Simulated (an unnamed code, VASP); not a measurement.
# Cross-check of NiS2 between VASP and the unnamed code, part 2 of 2

One calculation is typed for both programs; each brings its own data sets. How far apart do they land? Of the first pair: The structure shown is the start of the unnamed-code relaxation below; VASP solves that cell, so the two are compared at the walk's first step.

VASP 6.6.1 and the unnamed code.

So far: The structure; the unnamed code: relaxation, RPBE.

## 3. VASP: single point, RPBE, start cell, pair 1

Level of this step: RPBE, zero-moment start; plane waves and PAW (Ni, S) (VASP).

The same cell, functional, mesh and smearing now go to VASP, with its own data sets.

Lines of VASP's logs that name or quote its potential files are left out.

File INCAR:

```
SYSTEM = NiS2
PREC = Accurate
ENCUT = 520
EDIFF = 1E-06
NELM = 200
ISMEAR = -1
SIGMA = 0.05
LREAL = .FALSE.
ALGO = Normal
GGA = RP
NBANDS = 18
ISPIN = 2
MAGMOM = 0 -0 -0
LASPH = .TRUE.
LMAXMIX = 4
LORBIT = 11
LWAVE = .FALSE.
LCHARG = .FALSE.
ISIF = 2
LDIPOL = .TRUE.
IDIPOL = 3
DIPOL = 0.5 0.5 0.312
LVHAR = .TRUE.
GGA_COMPAT = .FALSE.
NELMDL = -8
```

File POSCAR:

```
NiS2
1.0
    3.5732380000      0.0000000000      0.0000000000
    1.7866190000      3.0945150000      0.0000000000
    0.0000000000      0.0000000000     28.6474520000
Ni S
1 2
Direct
    0.3333333333      0.3333333333      0.3124558512
    0.0000000000      0.0000000000      0.3547584965
    0.6666666667      0.6666666667      0.2701532059
```

File KPOINTS:

```
Automatic mesh
0
Gamma
7 7 1
0 0 0
```

The projector-augmented-wave data sets are Ni and S (PBE family, release 64).

The run is started by

```bash
> mpirun -np 1 vasp_std
```

Numbers of over 12 decimals in the logs are rounded to 6 here.

The log of the run:

```text
[banner, memory and clock lines left out]
running    1 mpi-ranks, on    1 nodes
 distrk:  each k-point on    1 cores,    1 groups
 distr:  one band on    1 cores,    1 groups

 POSCAR found type information on POSCAR NiS
 POSCAR found :  2 types and       3 ions
|                                                                             |
|               ----> ADVICE to this user running VASP <----                  |
|                                                                             |
|     You enforced a specific xc type in the INCAR file but a different       |
|     [... a line on the potential file left out ...]
|     I HOPE YOU KNOW WHAT YOU ARE DOING!                                     |
|                                                                             |

 LDA part: xc-table for (Slater+PW92), standard interpolation
 POSCAR, INCAR and KPOINTS ok, starting setup
 FFT: planning ... GRIDC
 FFT: planning ... GRID_SOFT
 FFT: planning ... GRID
 WAVECAR not read
 entering main loop
       N       E                     dE             d eps       ncg     rms          rms(c)
DAV:   1     0.148001216173E+03    0.14800E+03   -0.71251E+03   576   0.874E+02
DAV:   2     0.591930890416E+01   -0.14208E+03   -0.13550E+03   790   0.199E+02
DAV:   3    -0.156892087608E+02   -0.21609E+02   -0.21067E+02   742   0.760E+01
DAV:   4    -0.163159376746E+02   -0.62673E+00   -0.62509E+00   770   0.166E+01
DAV:   5    -0.163339533218E+02   -0.18016E-01   -0.18011E-01   856   0.263E+00
DAV:   6    -0.163344017509E+02   -0.44843E-03   -0.44840E-03   854   0.387E-01
DAV:   7    -0.163344170976E+02   -0.15347E-04   -0.15346E-04   914   0.617E-02
DAV:   8    -0.163344173847E+02   -0.28705E-06   -0.28686E-06   774   0.660E-03    0.196E+01
DAV:   9    -0.289929368454E+02   -0.12659E+02   -0.71686E+01   688   0.171E+02    0.429E+01
DAV:  10    -0.188209532832E+02    0.10172E+02   -0.11468E+01   720   0.651E+01    0.225E+01
DAV:  11    -0.130424796865E+02    0.57785E+01   -0.16035E+01   764   0.782E+01    0.668E+00
DAV:  12    -0.130189369994E+02    0.23543E-01   -0.30019E+00   776   0.285E+01    0.336E+00
DAV:  13    -0.129524779331E+02    0.66459E-01   -0.40420E-01   936   0.960E+00    0.113E+00
DAV:  14    -0.129549074542E+02   -0.24295E-02   -0.28956E-02   792   0.147E+00    0.872E-01
[...]
DAV:  24    -0.129495553175E+02   -0.25944E-04   -0.32413E-06   656   0.136E-02    0.444E-03
DAV:  25    -0.129495614178E+02   -0.61003E-05   -0.58058E-07   668   0.853E-03    0.284E-03
DAV:  26    -0.129495661771E+02   -0.47593E-05   -0.27803E-07   608   0.336E-03    0.187E-03
DAV:  27    -0.129495720385E+02   -0.58614E-05   -0.17484E-07   588   0.349E-03    0.126E-03
DAV:  28    -0.129495749529E+02   -0.29145E-05   -0.93354E-08   612   0.182E-03    0.542E-04
DAV:  29    -0.129495760839E+02   -0.11309E-05   -0.18905E-08   640   0.109E-03    0.729E-04
DAV:  30    -0.129495775245E+02   -0.14407E-05   -0.47600E-08   564   0.128E-03    0.245E-04
DAV:  31    -0.129495778445E+02   -0.31998E-06   -0.96255E-09   636   0.854E-04
   1 F= -.12949578E+02 E0= -.12949489E+02  d E =-.178024E-03  mag=     0.0000
```

From OUTCAR (step 3):

```text
ion  position               nearest neighbor table
   1  0.333  0.333  0.312-   2 2.39   3 2.39   2 2.39   3 2.39   3 2.39   2 2.39
   2  0.000  0.000  0.355-   1 2.39   1 2.39   1 2.39
   3  0.667  0.667  0.270-   1 2.39   1 2.39   1 2.39

  LATTYP: Found a hexagonal cell.
 ALAT       =     3.5732381024
 C/A-ratio  =     8.0172244835

 Subroutine GETGRP returns: Found 12 space group operations
 (whereof  6 operations were pure point group operations)

The static configuration has the point symmetry C_3v.
 The point group associated with its full space group is D_3d.

 Found      8 irreducible k-points:

   k-points           NKPTS =      8   k-points in BZ     NKDIM =      8   number of bands    NBANDS=     18

   dimension x,y,z NGX =    28 NGY =   28 NGZ =  216
   dimension x,y,z NGXF=    56 NGYF=   56 NGZF=  432

   ENCUT  =  520.0 eV  38.22 Ry    6.18 a.u.   6.64  6.64 53.27*2*pi/ulx,y,z

   NELECT =      22.0000    total number of electrons

 k-points in reciprocal lattice and weights: Automatic mesh
   0.00000000  0.00000000  0.00000000       0.020
   0.14285714  0.00000000  0.00000000       0.122
   0.28571429  0.00000000  0.00000000       0.122
   0.42857143  0.00000000  0.00000000       0.122
   0.28571429  0.14285714  0.00000000       0.122
   0.42857143  0.14285714  0.00000000       0.245
  -0.42857143  0.14285714  0.00000000       0.122
  -0.42857143  0.28571429  0.00000000       0.122

 dipolmoment           0.000000      0.000000      0.000006 electrons x Angstroem

 average (electrostatic) potential at core
       1 -95.9970       2 -95.6714       3 -95.6714

 E-fermi :  -3.9112

 spin component 1
 k-point     1 :       0.0000    0.0000    0.0000
  band No.  band energies     occupation
    ...
      7      -5.9920      1.00000
      8      -5.1649      1.00000
      9      -4.6039      1.00000
     10      -4.2833      0.99941
     11      -4.2833      0.99941
     12      -2.7485      0.00000
     13      -2.7485      0.00000
     14       1.0303      0.00000
     15       1.3738      0.00000
     16       1.8507      0.00000
    ...

 k-point     2 :       0.1429    0.0000    0.0000
  band No.  band energies     occupation
    ...
      7      -6.1097      1.00000
      8      -5.4753      1.00000
      9      -4.6935      1.00000
     10      -4.4731      0.99999
     11      -4.3484      0.99984
     12      -3.3585      0.00002
     13      -2.8089      0.00000
     14       1.4541      0.00000
     15       1.6416      0.00000
     16       2.1849      0.00000
    ...

 k-point     3 :       0.2857    0.0000    0.0000
  band No.  band energies     occupation
    ...
      7      -6.2865      1.00000
      8      -5.7207      1.00000
      9      -5.2210      1.00000
     10      -5.0181      1.00000
     11      -4.6265      1.00000
     12      -3.5388      0.00058
     13      -2.8315      0.00000
     14       1.7401      0.00000
     15       2.3954      0.00000
     16       2.4931      0.00000
    ...

 k-point     4 :       0.4286    0.0000    0.0000
  band No.  band energies     occupation
    ...
      7      -6.2115      1.00000
      8      -5.7786      1.00000
      9      -5.6858      1.00000
     10      -5.6377      1.00000
     11      -5.2564      1.00000
     12      -3.1773      0.00000
     13      -2.8077      0.00000
     14       1.2398      0.00000
     15       2.9057      0.00000
     16       3.5703      0.00000
    ...

 k-point     5 :       0.2857    0.1429    0.0000
  band No.  band energies     occupation
    ...
      7      -6.4774      1.00000
      8      -5.6948      1.00000
      9      -4.9876      1.00000
     10      -4.9788      1.00000
     11      -4.2976      0.99956
     12      -3.3869      0.00003
     13      -3.2112      0.00000
     14       2.1038      0.00000
     15       2.1090      0.00000
     16       2.7978      0.00000
    ...

 k-point     6 :       0.4286    0.1429    0.0000
  band No.  band energies     occupation
    ...
      7      -6.7179      1.00000
      8      -5.7364      1.00000
      9      -5.6303      1.00000
     10      -5.3971      1.00000
     11      -4.8091      1.00000
     12      -3.3642      0.00002
     13      -3.0914      0.00000
     14       2.0944      0.00000
     15       2.9917      0.00000
     16       3.3616      0.00000
    ...

  Total       -4.4645555     -4.4645558     -2.4814435      0.0000000     -0.0000000      0.0000000
  in kB      -22.5812653    -22.5812670    -12.5508874      0.0000000     -0.0000000      0.0000000
  external PRESSURE =     -19.2378066 kB  Pullay stress =       0.0000000 kB

  energy-cutoff  :      520.00
  volume of cell :      316.77
      direct lattice vectors                 reciprocal lattice vectors
     3.573238000  0.000000000  0.000000000     0.279858213 -0.161576208  0.000000000
     1.786619000  3.094515000  0.000000000     0.000000000  0.323152416  0.000000000
     0.000000000  0.000000000 28.647452000     0.000000000  0.000000000  0.034907118

 POSITION                                       TOTAL-FORCE (eV/Angst)
 -----------------------------------------------------------------------------------
      1.78662      1.03150      8.95106        -0.000000      0.000000      0.000000
      0.00000      0.00000     10.16293         0.000000      0.000000     -1.017785
      3.57324      2.06301      7.73920        -0.000000     -0.000000      1.017785
 -----------------------------------------------------------------------------------
    total drift:                                0.000000      0.000000      0.000106

  FREE ENERGIE OF THE ION-ELECTRON SYSTEM (eV)
  ---------------------------------------------------
  free  energy   TOTEN  =       -12.9495778445 eV

  energy  without entropy=      -12.9493998201  energy(sigma->0) =      -12.94948883

 vacuum level on the upper side and lower side of the slab         1.815         1.815

 total charge
# of ion       s       p       d       tot
------------------------------------------
    1        0.402   0.481   8.187   9.070
    2        1.375   2.216   0.000   3.591
    3        1.375   2.216   0.000   3.591
--------------------------------------------------
tot          3.152   4.913   8.187  16.252

 magnetization (x)
# of ion       s       p       d       tot
------------------------------------------
    1        0.000   0.000  -0.000  -0.000
    2       -0.000   0.000   0.000   0.000
    3       -0.000   0.000   0.000   0.000
--------------------------------------------------
tot         -0.000   0.000  -0.000  -0.000

[... 5 further parts left out ...]
```

This run allows spin, but its moments start at zero, where symmetry between the spins tends to hold them, although Ni can carry a moment.

## 4. Side by side

Known differences besides the potentials themselves: the unnamed code cuts the interaction across the vacuum, VASP repeats the sheet with a dipole correction (LDIPOL); the data sets hold 30 valence electrons in the unnamed code (on its default PAW (the set named soft_2) files) and 22 in VASP; the cutoff is 420 eV in the unnamed code and 520 eV in VASP; the unnamed code makes its cores anew for this functional, VASP keeps those of its PBE data sets. Total energies have different zeros and are not compared.

Forces (eV/Å; atoms numbered as in POSCAR):

| atom | unnamed code x, y, z | VASP x, y, z |
| --- | --- | --- |
| Ni1 | 0.000, 0.000, 0.000 | 0.000, 0.000, 0.000 |
| S2 | 0.000, 0.000, -1.015 | 0.000, 0.000, -1.018 |
| S3 | 0.000, 0.000, 1.015 | 0.000, 0.000, 1.018 |

The forces differ by 1.1 meV/Å r.m.s., which is 0.2 % of the r.m.s. force of 0.480 eV/Å (both taken over all components). Moments aren't recorded for both runs of this pair, so they may hold unlike magnetic states. Where the cell holds vacuum, a pressure given here is an average over it and none of the material.

## 5. The unnamed code: relaxation, RPBE

This run makes the geometry at which the two programs are then compared.

The structure compared here is the end of the unnamed-code relaxation.

This is the run of step 2 again, met here at its other cell.

## 6. VASP: single point, RPBE, relaxed cell, pair 2

The same cell, functional, mesh and smearing now go to VASP, with its own data sets.

INCAR is that of step 3.

File POSCAR:

```
NiS2
1.0
    3.3802583503      0.0000000000      0.0000000000
    1.6901291751      2.9273896027      0.0000000000
    0.0000000000      0.0000000000     28.6474521028
Ni S
1 2
Direct
    0.3333333333      0.3333333333      0.3124558381
    0.0000000000      0.0000000000      0.3534767107
    0.6666666667      0.6666666667      0.2714349655
```

KPOINTS is that of step 3.

The run is started by

```bash
> mpirun -np 1 vasp_std
```

The log of the run:

```text
[banner, memory and clock lines left out]
running    1 mpi-ranks, on    1 nodes
[...]
[... a notice as in an earlier step ...]

 LDA part: xc-table for (Slater+PW92), standard interpolation
 POSCAR, INCAR and KPOINTS ok, starting setup
[...]
entering main loop
       N       E                     dE             d eps       ncg     rms          rms(c)
DAV:   1     0.157829948983E+03    0.15783E+03   -0.72147E+03   576   0.880E+02
DAV:   2     0.707220176757E+01   -0.15076E+03   -0.14160E+03   760   0.203E+02
DAV:   3    -0.156428036179E+02   -0.22715E+02   -0.22203E+02   732   0.825E+01
DAV:   4    -0.163728282278E+02   -0.73002E+00   -0.72807E+00   762   0.185E+01
[...]
DAV:  29    -0.132578520813E+02   -0.29757E-05   -0.11384E-07   596   0.293E-03    0.810E-04
DAV:  30    -0.132578534348E+02   -0.13535E-05   -0.10021E-07   580   0.267E-03    0.561E-04
DAV:  31    -0.132578541732E+02   -0.73838E-06   -0.44000E-08   592   0.210E-03
   1 F= -.13257854E+02 E0= -.13257794E+02  d E =-.120155E-03  mag=    -0.0000
```

From OUTCAR (step 6):

```text
  Total       -0.0545740     -0.0545740     -0.0637449      0.0000000      0.0000000      0.0000000
  in kB       -0.3084465     -0.3084465     -0.3602797      0.0000000      0.0000000      0.0000000
  external PRESSURE =      -0.3257242 kB  Pullay stress =       0.0000000 kB

 POSITION                                       TOTAL-FORCE (eV/Angst)
 -----------------------------------------------------------------------------------
      1.69013      0.97580      8.95106        -0.000000     -0.000000      0.000000
      0.00000      0.00000     10.12621         0.000000      0.000000     -0.020853
      3.38026      1.95159      7.77592         0.000000     -0.000000      0.020853
 -----------------------------------------------------------------------------------
    total drift:                                0.000001      0.000000      0.000108

  FREE ENERGIE OF THE ION-ELECTRON SYSTEM (eV)
  ---------------------------------------------------
  free  energy   TOTEN  =       -13.2578541732 eV

  energy  without entropy=      -13.2577340185  energy(sigma->0) =      -13.25779410

 magnetization (x)
# of ion       s       p       d       tot
------------------------------------------
    1        0.000  -0.000  -0.000  -0.000
    2        0.000  -0.000   0.000   0.000
    3        0.000  -0.000   0.000   0.000
--------------------------------------------------
tot          0.000  -0.000  -0.000  -0.000

[... 1 part as in an earlier step ...]

[... 2 further parts left out ...]
[key lines of the parts left out:]
E-fermi :  -3.4393
```

## 7. Differences

What differs besides the data sets and the points named for the pairs above, as far as they apply: the data sets hold 30 valence electrons in the unnamed code (on its default PAW (the set named soft_2) files) and 22 in VASP. Total energies have different zeros and are not compared.

The largest component of a force difference here is 21 meV/Å. Where the cell holds vacuum, a pressure given here is an average over it and none of the material.

## 8. Summary of results

| Property | Result |
| --- | --- |
| r.m.s. force difference (single point, RPBE, start cell, pair 1) | 0.24 % of the r.m.s. force |
| r.m.s. force difference (single point, RPBE, relaxed cell, pair 2) | 9.9 meV/Å |

The r.m.s. force difference is 9.9 meV/Å (single point, RPBE, relaxed cell, pair 2), within the 12 meV/Å picked in this series as the mark of a large difference. The data sets hold unlike numbers of valence electrons (30 in the unnamed code and 22 in VASP), so part of the differences may come from the potentials. How closely two codes agree says nothing of how well the functional describes the real material.

[Lines on the potential files, build, host, timing and source positions are cut from VASP's logs without a mark.]

[Logs are printed without paths, hosts, clocks, repeated set-up lines and the standing remarks that a program may print on its own settings, such as how far it seeks lower states.]

[Hosts, paths, dates, database ids (printed as entryN), source tags and the programs' standing remarks are cut or masked in the printed files.]

[VASP runs that did not converge can be left out without a line of their own.]
